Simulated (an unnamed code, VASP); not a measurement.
# Cross-check of RbAu between VASP and the unnamed code, part 2 of 2

Wanted: the spread between two codes on one cell, functional and k mesh. The structure shown is the end of the unnamed-code relaxation below.

VASP 6.6.1 and the unnamed code.

So far: Starting point; the unnamed code: relaxation, HSE06.

## 3. VASP: single point, HSE06

Level of this step: HSE06; plane waves and PAW (Rb_sv, Au) (VASP).

The same cell, functional, mesh and smearing now go to VASP, with its own data sets.

Lines of VASP's logs that name or quote its potential files are left out.

The run reads the wave functions of an earlier VASP run, which isn't shown here.

The input, INCAR:

```
SYSTEM = RbAu
PREC = Accurate
ENCUT = 400
EDIFF = 1E-06
NELM = 100
ISMEAR = 0
SIGMA = 0.01
LREAL = .FALSE.
ALGO = Normal
LHFCALC = .TRUE.
AEXX = 0.25
GGA = PE
HFSCREEN = 0.208
LASPH = .TRUE.
NBANDS = 16
PRECFOCK = Fast
LORBIT = 11
LWAVE = .FALSE.
LCHARG = .FALSE.
KPAR = 8
ISIF = 2
```

The input, POSCAR:

```
RbAu
1.0
    4.2169898967      0.0000000000      0.0000000000
    0.0000000000      4.2169898967      0.0000000000
    0.0000000000      0.0000000000      4.2169898967
Rb Au
1 1
Direct
    0.5000000000      0.5000000000      0.5000000000
    0.0000000000      0.0000000000      0.0000000000
```

The input, KPOINTS:

```
Automatic mesh
0
Gamma
4 4 4
0 0 0
```

Potentials, in the order of the species: Rb_sv and Au (PBE family, release 64).

On the command line:

```
$ mpirun -np 8 vasp_std
```

Numbers of over 12 decimals in the logs are rounded to 6 here.

Output:

```text
[banner, memory and clock lines left out]
running    8 mpi-ranks, on    1 nodes
 distrk:  each k-point on    1 cores,    8 groups
 distr:  one band on    1 cores,    1 groups

 POSCAR found type information on POSCAR RbAu
 POSCAR found :  2 types and       2 ions
|                                                                             |
|           W    W    AA    RRRRR   N    N  II  N    N   GGGG   !!!           |
|           W    W   A  A   R    R  NN   N  II  NN   N  G    G  !!!           |
|           W    W  A    A  R    R  N N  N  II  N N  N  G       !!!           |
|           W WW W  AAAAAA  RRRRR   N  N N  II  N  N N  G  GGG   !            |
|           WW  WW  A    A  R   R   N   NN  II  N   NN  G    G                |
|           W    W  A    A  R    R  N    N  II  N    N   GGGG   !!!           |
|                                                                             |
|     For optimal performance we recommend to set                             |
|       NCORE = 2 up to number-of-cores-per-socket                            |
|     NCORE specifies how many cores store one orbital (NPAR=cpu/NCORE).      |
|     This setting can greatly improve the performance of VASP for DFT.       |
|     The default, NCORE=1 might be grossly inefficient on modern             |
|     multi-core architectures or massively parallel machines. Do your        |
|     Unfortunately you need to use the default for GW and RPA                |
|     calculations (for HF NCORE is supported but not extensively tested      |
|     yet).                                                                   |
|                                                                             |

 LDA part: xc-table for (Slater+PW92), standard interpolation
 found WAVECAR, reading the header
 POSCAR, INCAR and KPOINTS ok, starting setup
 FFT: planning ... GRIDC
 FFT: planning ... GRID_SOFT
 FFT: planning ... GRID
 reading WAVECAR
 the WAVECAR file was read successfully
 initial charge from wavefunction
 entering main loop
       N       E                     dE             d eps       ncg     rms          rms(c)
DAV:   1    -0.485869321729E+01   -0.48587E+01   -0.42298E-01   352   0.572E+00    0.159E+00
DAV:   2    -0.483570207223E+01    0.22991E-01   -0.84287E-02   336   0.193E+00    0.753E-01
DAV:   3    -0.483545619880E+01    0.24587E-03   -0.17875E-02   352   0.787E-01    0.540E-01
DAV:   4    -0.483583570975E+01   -0.37951E-03   -0.54429E-04   424   0.135E-01    0.342E-01
DAV:   5    -0.483580178493E+01    0.33925E-04   -0.12776E-04   384   0.907E-02    0.196E-01
DAV:   6    -0.483580779776E+01   -0.60128E-05   -0.25844E-05   504   0.402E-02    0.115E-01
DAV:   7    -0.483581030641E+01   -0.25086E-05   -0.19591E-06   376   0.115E-02    0.696E-02
DAV:   8    -0.483581121311E+01   -0.90670E-06   -0.11996E-06   280   0.797E-03
   1 F= -.48358112E+01 E0= -.48358112E+01  d E =-.451454E-27
```

OUTCAR, selected parts (step 3):

```text
ion  position               nearest neighbor table
   1  0.500  0.500  0.500-   2 3.65   2 3.65   2 3.65   2 3.65   2 3.65   2 3.65   2 3.65   2 3.65

  LATTYP: Found a simple cubic cell.
 ALAT       =     4.2169898967

 Subroutine GETGRP returns: Found 48 space group operations
 (whereof 48 operations were pure point group operations)

The static configuration has the point symmetry O_h .

 Found     10 irreducible k-points:

   k-points           NKPTS =     10   k-points in BZ     NKDIM =     64   number of bands    NBANDS=     16

   dimension x,y,z NGX =    28 NGY =   28 NGZ =   28
   dimension x,y,z NGXF=    56 NGYF=   56 NGZF=   56

   ENCUT  =  400.0 eV  29.40 Ry    5.42 a.u.   6.88  6.88  6.88*2*pi/ulx,y,z

   NELECT =      20.0000    total number of electrons

 k-points in reciprocal lattice and weights: Automatic mesh
   0.00000000  0.00000000  0.00000000       0.016
   0.25000000  0.00000000  0.00000000       0.094
   0.50000000  0.00000000  0.00000000       0.047
   0.25000000  0.25000000  0.00000000       0.188
   0.50000000  0.25000000  0.00000000       0.188
   0.50000000  0.50000000  0.00000000       0.047
   0.25000000  0.25000000  0.25000000       0.125
   0.50000000  0.25000000  0.25000000       0.188
   0.50000000  0.50000000  0.25000000       0.094
   0.50000000  0.50000000  0.50000000       0.016

  exchange ACFDT corr.  =         0.00000000  see jH, gK, PRB 81, 115126

 average (electrostatic) potential at core
       1 -33.7073       2 -64.9094

 E-fermi :   1.5146

 k-point     1 :       0.0000    0.0000    0.0000
  band No.  band energies     occupation
    ...
      6      -2.3943      2.00000
      7      -2.3943      2.00000
      8      -1.9641      2.00000
      9      -1.9641      2.00000
     10      -1.9641      2.00000
     11       6.5264      0.00000
     12       6.5264      0.00000
     13       8.0822      0.00000
     14       8.0822      0.00000
     15       8.0822      0.00000
    ...

 k-point     2 :       0.2500    0.0000    0.0000
  band No.  band energies     occupation
    ...
      6      -2.2816      2.00000
      7      -1.9987      2.00000
      8      -1.9987      2.00000
      9      -1.9501      2.00000
     10      -1.8327      2.00000
     11       4.3409      0.00000
     12       6.5543      0.00000
     13       7.3486      0.00000
     14       7.3486      0.00000
     15       8.5778      0.00000
    ...

 k-point     3 :       0.5000    0.0000    0.0000
  band No.  band energies     occupation
    ...
      6      -2.1366      2.00000
      7      -2.0321      2.00000
      8      -2.0321      2.00000
      9      -1.9360      2.00000
     10      -0.4687      2.00000
     11       2.0098      0.00000
     12       6.5858      0.00000
     13       6.8204      0.00000
     14       6.8204      0.00000
     15      10.5489      0.00000
    ...

  Total       -0.0050932     -0.0050932     -0.0050932      0.0000000     -0.0000000      0.0000000
  in kB       -0.1088160     -0.1088160     -0.1088160      0.0000000     -0.0000000      0.0000000
  external PRESSURE =      -0.1088160 kB  Pullay stress =       0.0000000 kB

  energy-cutoff  :      400.00
  volume of cell :       74.99
      direct lattice vectors                 reciprocal lattice vectors
     4.216989897  0.000000000  0.000000000     0.237135972  0.000000000  0.000000000
     0.000000000  4.216989897  0.000000000     0.000000000  0.237135972  0.000000000
     0.000000000  0.000000000  4.216989897     0.000000000  0.000000000  0.237135972

 POSITION                                       TOTAL-FORCE (eV/Angst)
 -----------------------------------------------------------------------------------
      2.10849      2.10849      2.10849         0.000000      0.000000      0.000000
      0.00000      0.00000      0.00000         0.000000      0.000000      0.000000
 -----------------------------------------------------------------------------------
    total drift:                                0.000003      0.000002      0.000003

  FREE ENERGIE OF THE ION-ELECTRON SYSTEM (eV)
  ---------------------------------------------------
  free  energy   TOTEN  =        -4.8358112131 eV

  energy  without entropy=       -4.8358112131  energy(sigma->0) =       -4.83581121

 total charge
# of ion       s       p       d       tot
------------------------------------------
    1        1.944   5.405   0.023   7.372
    2        0.831   0.013   8.902   9.746
--------------------------------------------------
tot          2.776   5.418   8.924  17.118

[... 3 further parts left out ...]
```

The run ends at a pressure of -0.01 GPa.

## 4. Side by side

Known differences besides the potentials themselves: exact exchange at q = 0 is treated differently, which shows on coarse meshes; VASP keeps PBE cores, the unnamed code makes them for the functional; the data sets hold 28 valence electrons in the unnamed code (on its default PAW (the set named soft_2) files) and 20 in VASP; the cutoff is 420 eV in the unnamed code and 400 eV in VASP; the unnamed code's pressure holds a Pulay correction, VASP's none; VASP takes a coarser grid for exact exchange (PRECFOCK = Fast). Total energies have different zeros and are not compared.

Both answers:

```csv
quantity,unnamed code,VASP,difference
pressure (GPa),0.00,-0.01,+0.01
gap on the k mesh (eV),0.568,0.569,0.000
```

A gap on the mesh is an upper bound, since the band edges may lie between its points; neither run holds spin-orbit coupling, which can move the band edges of a compound of Au.

## 5. Results

| Quantity | Value |
| --- | --- |
| difference in gap on the k mesh (single point, HSE06) | -2.3e-4 eV |

The difference in gap on the k mesh is -2.3e-4 eV (single point, HSE06), within the 0.08 eV picked in this series as the mark of a large difference. The data sets hold unlike numbers of valence electrons (28 in the unnamed code and 20 in VASP), so part of the differences may come from the potentials. 1 further pair of this series is not shown here. How closely two codes agree says nothing of how well the functional describes the real material.

[Lines on the potential files, build, host, timing and source positions are cut from VASP's logs without a mark.]

[Logs are printed without paths, hosts, clocks, repeated set-up lines and the standing remarks that a program may print on its own settings, such as how far it seeks lower states.]

[Hosts, paths, dates, database ids (printed as entryN), source tags and the programs' standing remarks are cut or masked in the printed files.]

[VASP runs that did not converge can be left out without a line of their own.]
